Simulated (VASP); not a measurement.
# Hg4Pt (Im-3m) in VASP: a series of runs

Hg4Pt is run at these levels: r2SCAN; tasks: single point.

All numbers are computed with VASP 6.6.1; they aren't measurements. Logs are shortened: lines on timing, memory, paths and dates and some standing lists are left out, and cuts for length are marked.

## Step 1: The cell of the first run

Symmetry: Im-3m, No. 229, cubic system. Conventional cell: a = 6.347 Å, b = 6.347 Å, c = 6.347 Å, α = 90.00°, β = 90.00°, γ = 90.00°. Hg (site symmetry -3m) has 2 Pt at 2.75 Å and 6 Hg at 3.17 Å within 3.6 Å. Within 3.6 Å of Pt (site symmetry m-3m) lie 8 Hg at 2.75 Å.

## Step 2: Single point, r2SCAN (25.57 Å³/atom)

POSCAR reads:

```
Hg4Pt
1.0
   -3.1734450146      3.1734450146      3.1734450146
    3.1734450146     -3.1734450146      3.1734450146
    3.1734450146      3.1734450146     -3.1734450146
Hg Pt
4 1
Direct
    0.5000000000      0.5000000000      0.5000000000
    0.5000000000      0.0000000000      0.0000000000
    0.0000000000      0.0000000000      0.5000000000
    0.0000000000      0.5000000000      0.0000000000
    0.0000000000      0.0000000000      0.0000000000
```

INCAR.step1 reads:

```
ALGO = Normal ; EDIFF = 1E-4
ENCUT = 520 ; GGA = PE
ISMEAR = 0 ; LASPH = True
LCHARG = False ; LREAL = False
LWAVE = True ; NBANDS = 37
NELM = 100 ; PREC = Accurate
SIGMA = 0.1
```

INCAR.step2 reads:

```
ALGO = Normal ; EDIFF = 1E-6
ENCUT = 520 ; ISIF = 2
ISMEAR = 0 ; ISTART = 1
LASPH = True ; LCHARG = False
LMIXTAU = True ; LREAL = False
LWAVE = False ; METAGGA = R2SCAN
NBANDS = 37 ; NELM = 100
PREC = Accurate ; SIGMA = 0.1
```

KPOINTS reads:

```
k-points
0
Gamma
  8 8 8
```

Potentials or basis: VASP PAW PBE potentials, release 64 (Hg, Pt).

The run is started by

```console
> cat potpaw_PBE.64/Hg/POTCAR potpaw_PBE.64/Pt/POTCAR > POTCAR
> cp INCAR.step1 INCAR
> mpirun -np 1 vasp_std > vasp.out
> cp INCAR.step2 INCAR
> mpirun -np 1 vasp_std > vasp.out
```

OUTCAR:

```text
EDIFF = 1E-6
   ENCUT = 520
   ISIF = 2
   ISMEAR = 0
   ISTART = 1
   LASPH = True
   LREAL = False
   METAGGA = R2SCAN
   NELM = 100
   PREC = Accurate

 ion  position               nearest neighbor table
   1  0.500  0.500  0.500-   5 2.75   5 2.75   4 3.17   2 3.17   2 3.17   4 3.17   3 3.17   3 3.17

   2  0.500  0.000  0.000-   5 2.75   5 2.75   4 3.17   1 3.17   1 3.17   3 3.17   3 3.17   4 3.17

   3  0.000  0.000  0.500-   5 2.75   5 2.75   4 3.17   1 3.17   2 3.17   4 3.17   2 3.17   1 3.17

   4  0.000  0.500  0.000-   5 2.75   5 2.75   3 3.17   1 3.17   2 3.17   3 3.17   1 3.17   2 3.17

   5  0.000  0.000  0.000-   1 2.75   2 2.75   3 2.75   4 2.75   3 2.75   4 2.75   2 2.75   1 2.75

  LATTYP: Found a body centered cubic cell.
 ALAT       =     6.3468900292

  Lattice vectors:

 A1 = (  -3.1734450146,   3.1734450146,   3.1734450146)
 A2 = (   3.1734450146,  -3.1734450146,   3.1734450146)
 A3 = (   3.1734450146,   3.1734450146,  -3.1734450146)

Analysis of symmetry for initial positions (statically):
=====================================================================
 Subroutine PRICEL returns:
 Original cell was already a primitive cell.

 Routine SETGRP: Setting up the symmetry group for a
 body centered cubic supercell.

 Subroutine GETGRP returns: Found 48 space group operations
 (whereof 48 operations were pure point group operations)
 out of a pool of 48 trial point group operations.

The static configuration has the point symmetry O_h .

Analysis of symmetry for dynamics (positions and initial velocities):
=====================================================================
 Subroutine PRICEL returns:
 Original cell was already a primitive cell.

 Routine SETGRP: Setting up the symmetry group for a
 body centered cubic supercell.

 Subroutine GETGRP returns: Found 48 space group operations
 (whereof 48 operations were pure point group operations)
 out of a pool of 48 trial point group operations.

The dynamic configuration has the point symmetry O_h .

 Subroutine INISYM returns: Found 48 space group operations
 (whereof 48 operations are pure point group operations),
 and found     1 'primitive' translations

----------------------------------------------------------------------------------------

                                     Primitive cell

  volume of cell :     127.8359

  direct lattice vectors                    reciprocal lattice vectors
    -3.173445015  3.173445015  3.173445015     0.000000000  0.157557480  0.157557480
     3.173445015 -3.173445015  3.173445015     0.157557480  0.000000000  0.157557480
     3.173445015  3.173445015 -3.173445015     0.157557480  0.157557480  0.000000000

  length of vectors
     5.496568000  5.496568000  5.496568000     0.222819925  0.222819925  0.222819925

  position of ions in fractional coordinates (direct lattice)
     0.500000000  0.500000000  0.500000000
     0.500000000  0.000000000  0.000000000
     0.000000000  0.000000000  0.500000000
     0.000000000  0.500000000  0.000000000
     0.000000000  0.000000000  0.000000000

  ion indices of the primitive-cell ions
   primitive index   ion index
                 1           1
                 2           2
                 3           3
                 4           4
                 5           5

----------------------------------------------------------------------------------------

 KPOINTS: k-points

Automatic generation of k-mesh.
 Grid dimensions read from file:
 generate k-points for:    8    8    8

 Generating k-lattice:

  Cartesian coordinates                     Fractional coordinates (reciprocal lattice)
     0.000000000  0.019694685  0.019694685     0.125000000  0.000000000  0.000000000
     0.019694685  0.000000000  0.019694685     0.000000000  0.125000000  0.000000000
     0.019694685  0.019694685  0.000000000     0.000000000  0.000000000  0.125000000

  Length of vectors
     0.027852491  0.027852491  0.027852491

  Shift w.r.t. Gamma in fractional coordinates (k-lattice)
     0.000000000  0.000000000  0.000000000

 Subroutine IBZKPT returns following result:
 ===========================================

 Found     29 irreducible k-points:

 Following reciprocal coordinates:
            Coordinates               Weight
  0.000000  0.000000  0.000000      1.000000
  0.125000  0.000000  0.000000     12.000000
  0.250000  0.000000  0.000000     12.000000
  0.375000  0.000000  0.000000     12.000000
  0.500000  0.000000  0.000000      6.000000
  0.125000  0.125000  0.000000     24.000000
[... 16 lines left out ...]
 -0.250000  0.250000  0.250000      6.000000
 -0.375000  0.375000  0.250000     24.000000
 [... further k-points ...]
   k-points           NKPTS =     29   k-points in BZ     NKDIM =     29   number of bands    NBANDS=     37
   number of dos      NEDOS =    301   number of ions     NIONS =      5
   total plane-waves  NPLWV =  74088
   dimension x,y,z NGX =    42 NGY =   42 NGZ =   42
   dimension x,y,z NGXF=    84 NGYF=   84 NGZF=   84
   ions per type =               4   1
   NGX,Y,Z   is equivalent  to a cutoff of  12.70, 12.70, 12.70 a.u.
   NGXF,Y,Z  is equivalent  to a cutoff of  25.41, 25.41, 25.41 a.u.
 SYSTEM =  unknown system
   PREC   = accura    normal or accurate (medium, high low for compatibility)
   ISTART =      1    job   : 0-new  1-cont  2-samecut
   ICHARG =      0    charge: 1-file 2-atom 10-const
   ISPIN  =      1    spin polarized calculation?
   LNONCOLLINEAR =      F non collinear calculations
   LSORBIT =      F    spin-orbit coupling
   LASPH  =      T    aspherical Exc in radial PAW
   ENCUT  =  520.0 eV  38.22 Ry    6.18 a.u.  10.22 10.22 10.22*2*pi/ulx,y,z
   NELM   =    100;   NELMIN=  2; NELMDL=  0     # of ELM steps
   EDIFF  = 0.1E-05   stopping-criterion for ELM
   LREAL  =      F    real-space projection
   EDIFFG = 0.1E-04   stopping-criterion for IOM
   NSW    =      0    number of steps for IOM
   IBRION =     -1    ionic relax: 0-MD 1-quasi-New 2-CG
   NFREE  =      0    steps in history (QN), initial steepest desc. (CG)
   ISIF   =      2    stress and relaxation
   ISYM   =      2    0-nonsym 1-usesym 2-fastsym
   POTIM  = 0.5000    time-step for ionic-motion
   TEBEG  =    0.0;   TEEND  =   0.0 temperature during run
   PSTRESS=    0.0 pullay stress
   NELECT =      58.0000    total number of electrons
   NUPDOWN=      -1.0000    fix difference up-down
   EMIN   =  10.00;   EMAX   =-10.00  energy-range for DOS
   EFERMI =   0.00;   METHOD = LEGACY
   ISMEAR =     0;   SIGMA  =   0.10  broadening in eV -4-tet -1-fermi 0-gaus
   EFERMI_NEDOS =   21; number of points for ismear=-14 and -15
   IALGO  =     38    algorithm
   IMIX   =      4    mixing-type and parameters
     AMIX     =   0.40;   BMIX     =  1.00
     AMIX_MAG =   1.60;   BMIX_MAG =  1.00
  volume/ion in A,a.u.               =      25.57       172.54
  Fermi-wavevector in a.u.,A,eV,Ry     =   1.257959  2.377198 21.530690  1.582461
  Thomas-Fermi vector in A             =   2.391592
   LORBIT       =      0    0 simple, 1 ext, 2 COOP (PROOUT), +10 PAW based schemes
   METAGGA = R2SCAN    functional components
   LHFCALC =     F    Hartree Fock is set to
   AEXX    =    0.0000 exact exchange contribution
   IVDW    =     0    specifies the selected vdW correction
   LEPSILON=     F    determine dielectric tensor
   LRPA    =     F    only Hartree local field effects (RPA)
 non-spin polarized calculation
 Gauss-broadening in eV      SIGMA  =   0.10
  energy-cutoff  :      520.00
  volume of cell :      127.84
 maximum number of plane-waves:      3468
 NGX is ok and might be reduce to    42
   NGX = 21   NGY = 21   NGZ = 21

 number of electron      57.9999988 magnetization

 Free energy of the ion-electron system (eV)
  ---------------------------------------------------
  ext. energy  EPLUGINS =         0.00000000
  ---------------------------------------------------
  free energy    TOTEN  =      -249.57673364 eV

  energy without entropy =     -249.57098700  energy(sigma->0) =     -249.57386032

 E-fermi :   2.9671     XC(G=0): -10.8835

 val. band max:        2.8907659356   @ k =   0.0000   0.0000   0.0000
 cond. band min:       2.9927092746   @ k =   0.1250   0.0000   0.0000
 fundamental gap:      0.1019433390
 Fermi energy:         2.9670999028

 k-point     1 :       0.0000    0.0000    0.0000
  band No.  band energies     occupation
      1      -6.7234      2.00000
      2      -5.6615      2.00000
      3      -5.6615      2.00000
      4      -5.5219      2.00000
      5      -5.5219      2.00000
      6      -5.5219      2.00000
[... 29 lines left out ...]
     36       6.9417      0.00000
     37       9.6366      0.00000

 k-point     2 :       0.1250    0.0000    0.0000
  band No.  band energies     occupation
      1      -6.6100      2.00000
      2      -5.6212      2.00000
      3      -5.6004      2.00000
      4      -5.5010      2.00000
      5      -5.4661      2.00000
      6      -5.4429      2.00000
[... 29 lines left out ...]
     36       7.5125      0.00000
     37       9.8395      0.00000

 k-point     3 :       0.2500    0.0000    0.0000
  band No.  band energies     occupation
      1      -6.3251      2.00000
      2      -5.5166      2.00000
      3      -5.4300      2.00000
      4      -5.4221      2.00000
      5      -5.3153      2.00000
      6      -5.2222      2.00000
[... 29 lines left out ...]
     36       8.6662      0.00000
     37       9.5906      0.00000
[... 761 lines left out ...]
 k-point    23 :      -0.2500    0.2500    0.2500
  band No.  band energies     occupation
      1      -5.9701      2.00000
      2      -5.4716      2.00000
      3      -5.3982      2.00000
      4      -5.3982      2.00000
      5      -5.1830      2.00000
      6      -5.0844      2.00000
[... 29 lines left out ...]
     36       9.4882      0.00000
     37       9.4882      0.00000

 k-point    24 :      -0.3750    0.3750    0.2500
  band No.  band energies     occupation
      1      -5.7162      2.00000
      2      -5.3868      2.00000
      3      -5.3327      2.00000
      4      -5.3051      2.00000
      5      -5.0511      2.00000
      6      -5.0109      2.00000
[... 29 lines left out ...]
     36      10.6222      0.00000
     37      10.8871      0.00000

 [... further k-points ...]

------------------------ aborting loop because EDIFF is reached ----------------------------------------

  FORCE on cell =-STRESS in cart. coord.  units (eV):
  Direction    XX          YY          ZZ          XY          YZ          ZX
  --------------------------------------------------------------------------------------
  -------------------------------------------------------------------------------------
  Total       -1.1686084     -1.1686084     -1.1686084      0.0000000      0.0000000      0.0000000
  in kB      -14.6462575    -14.6462575    -14.6462575      0.0000000      0.0000000      0.0000000
  external PRESSURE =     -14.6462575 kB  Pullay stress =       0.0000000 kB

 VOLUME and BASIS-vectors are now :
 -----------------------------------------------------------------------------
  energy-cutoff  :      520.00
  volume of cell :      127.84
      direct lattice vectors                 reciprocal lattice vectors
    -3.173445015  3.173445015  3.173445015     0.000000000  0.157557480  0.157557480
     3.173445015 -3.173445015  3.173445015     0.157557480  0.000000000  0.157557480
     3.173445015  3.173445015 -3.173445015     0.157557480  0.157557480  0.000000000

 POSITION                                       TOTAL-FORCE (eV/Angst)
 -----------------------------------------------------------------------------------
      1.58672      1.58672      1.58672        -0.000000      0.000000     -0.000000
     -1.58672      1.58672      1.58672         0.000000     -0.000000     -0.000000
      1.58672      1.58672     -1.58672         0.000000     -0.000000      0.000000
      1.58672     -1.58672      1.58672         0.000000      0.000000      0.000000
      0.00000      0.00000      0.00000        -0.000000      0.000000     -0.000000
 -----------------------------------------------------------------------------------
    total drift:                               -0.000000     -0.000000      0.000000

  FREE ENERGIE OF THE ION-ELECTRON SYSTEM (eV)
  ---------------------------------------------------
  free  energy   TOTEN  =      -249.5767336366 eV

  energy  without entropy=     -249.5709869956  energy(sigma->0) =     -249.57386032
```

Wall time 3.6 min (1 thread of Intel Xeon 6975P-C (Granite Rapids), shared host); peak memory 0.35 GiB.

What came out:

```yaml
Free_energy: -249.5767 eV
Pressure: -1.5 GPa
Band_gap_on_the_k_mesh: zero (bands 29 and 30 overlap by 0.62 eV)
```

Caveat: the PAW data sets were made with another functional, which shifts forces and pressure a little; spin-orbit coupling is left out, which moves the levels of the heavy elements.

## Step 3: Single point, r2SCAN (26.31 Å³/atom)

This run uses another cell than the first one, of 26.31 Å³/atom.

Edit POSCAR of step 2 so:

```diff
@@ -2,5 +2,5 @@
 1.0
-   -3.1734450146      3.1734450146      3.1734450146
-    3.1734450146     -3.1734450146      3.1734450146
-    3.1734450146      3.1734450146     -3.1734450146
+   -3.2039607810      3.2039607810      3.2039607810
+    3.2039607810     -3.2039607810      3.2039607810
+    3.2039607810      3.2039607810     -3.2039607810
 Hg Pt
```

INCAR.step1 reads:

```
SYSTEM = Hg4Pt
ALGO = Normal ; EDIFF = 1E-4
ENCUT = 520 ; GGA = PE
ISMEAR = 0 ; LASPH = .TRUE.
LCHARG = .FALSE. ; LREAL = .FALSE.
LWAVE = .TRUE. ; NBANDS = 37
NELM = 100 ; PREC = Accurate
SIGMA = 0.1
```

INCAR.step2 reads:

```
SYSTEM = Hg4Pt
ALGO = Normal ; EDIFF = 1E-6
ENCUT = 520 ; ISIF = 2
ISMEAR = 0 ; ISTART = 1
LASPH = .TRUE. ; LCHARG = .TRUE.
LELF = .TRUE. ; LMIXTAU = .TRUE.
LREAL = .FALSE. ; LVHAR = .TRUE.
LWAVE = .FALSE. ; METAGGA = R2SCAN
NBANDS = 37 ; NELM = 100
PREC = Accurate ; SIGMA = 0.1
```

KPOINTS reads:

```
k-points
0
G
  8 8 8
  0 0 0
```

Potentials or basis: VASP PAW PBE potentials, release 64 (Hg, Pt).

The run is started by

```console
> cat potpaw_PBE.64/Hg/POTCAR potpaw_PBE.64/Pt/POTCAR > POTCAR
> cp INCAR.step1 INCAR
> mpirun -np 1 vasp_std > vasp.out
> cp INCAR.step2 INCAR
> mpirun -np 1 vasp_std > vasp.out
```

Run time: 4.2 min. Hardware: 1 thread of Intel Xeon 6975P-C (Granite Rapids), shared host; peak memory 0.34 GiB.

It converged, with:

```yaml
Free_energy: -249.5235 eV
Pressure: -3.2 GPa
Band_gap_on_the_k_mesh: zero (bands 29 and 30 overlap by 0.61 eV)
```

Levels at points of the mesh, in eV from the Fermi level:
```tsv
k point	band 26	band 27	band 28	band 29	band 30	band 31	band 32	band 33
(0.00, 0.00, 0.00)	-2.56	-0.07	-0.07	-0.07	1.04	1.04	1.04	1.12
(0.50, 0.00, 0.00)	-2.88	-2.87	-2.82	0.07	0.18	0.93	3.28	4.04
(0.50, 0.50, 0.50)	-3.86	-3.77	-3.77	-3.77	-0.49	-0.49	1.98	4.89
```

Caveat: the cell stands under tension; the PAW data sets were made with another functional, which shifts forces and pressure a little; spin-orbit coupling is left out, which moves the levels of the heavy elements.

## Step 4: Single point, r2SCAN (27.30 Å³/atom)

This run uses another cell than the first one, of 27.30 Å³/atom.

Edit POSCAR of step 3 so:

```diff
@@ -2,5 +2,5 @@
 1.0
-   -3.2039607810      3.2039607810      3.2039607810
-    3.2039607810     -3.2039607810      3.2039607810
-    3.2039607810      3.2039607810     -3.2039607810
+   -3.2437656061      3.2437656061      3.2437656061
+    3.2437656061     -3.2437656061      3.2437656061
+    3.2437656061      3.2437656061     -3.2437656061
 Hg Pt
```

INCAR.step1 reads:

```
SYSTEM = Hg4Pt
PREC = Accurate
ENCUT = 520
ISMEAR = 0
SIGMA = 0.1
LREAL = .False.
LASPH = .True.
NELM = 80
NBANDS = 37
GGA = PE
ALGO = Normal
EDIFF = 1E-4
LWAVE = .True.
LCHARG = .False.
```

INCAR.step2 reads:

```
SYSTEM = Hg4Pt
PREC = Accurate
ENCUT = 520
EDIFF = 1E-6
ISMEAR = 0
SIGMA = 0.1
LREAL = .False.
LASPH = .True.
NELM = 80
ALGO = Normal
ISIF = 2
LWAVE = .False.
LCHARG = .True.
METAGGA = R2SCAN
LMIXTAU = .True.
LELF = .True.
LVHAR = .True.
NBANDS = 37
ISTART = 1
```

KPOINTS reads:

```
regular mesh
0
Gamma
  8 8 8
  0 0 0
```

The run is started by

```console
> cat potpaw_PBE.64/Hg/POTCAR potpaw_PBE.64/Pt/POTCAR > POTCAR
> cp INCAR.step1 INCAR
> mpirun -np 1 vasp_std > vasp.out
> cp INCAR.step2 INCAR
> mpirun -np 1 vasp_std > vasp.out
```

Run time: 3.7 min. Hardware: 1 thread of Intel Xeon 6975P-C (Granite Rapids), shared host; peak memory 0.35 GiB.

The run converged. Its results:

- Free energy: -249.3979 eV
- Pressure: -4.9 GPa
- Band gap on the k mesh: zero (bands 29 and 30 overlap by 0.59 eV)

Levels at points of the mesh, in eV from the Fermi level:
```tsv
k point	band 25	band 26	band 27	band 28	band 29	band 30	band 31	band 32	band 33	band 34
(0.00, 0.00, 0.00)	-2.55	-2.55	-0.04	-0.04	-0.04	0.82	0.82	0.82	1.14	1.14
(0.50, 0.00, 0.00)	-3.32	-2.92	-2.84	-2.79	0.04	0.09	0.84	3.18	3.80	4.03
(0.50, 0.50, 0.50)	-3.73	-3.73	-3.66	-3.66	-3.66	-0.46	-0.46	1.66	4.75	4.75
```

Caveat: the cell stands under tension; the PAW data sets were made with another functional, which shifts forces and pressure a little; spin-orbit coupling is left out, which moves the levels of the heavy elements.

## Step 5: The runs side by side

| cell | gap on the mesh (eV) | pressure (GPa) |
| --- | --- | --- |
| a = 5.497 Å, angles 109.5°, 5 atoms | none | -1.5 |
| a = 5.549 Å, angles 109.5°, 5 atoms | none | -3.2 |
| a = 5.618 Å, angles 109.5°, 5 atoms | none | -4.9 |

Alike in all rows: task single point; level r2SCAN; potentials or basis VASP PAW PBE potentials, release 64 (Hg, Pt); no spin polarisation; k mesh 8 × 8 × 8; cutoff (eV) 520; smearing gaussian 0.1 eV.

Caveats: the PAW data sets were made with another functional, which shifts forces and pressure a little; spin-orbit coupling is left out, which moves the levels of the heavy elements; the cell stands under tension (at least some runs).

Absolute energies hang on the potentials; compare differences alone.

The gap in the log of VASP goes by the Fermi energy; the results here count the filled bands.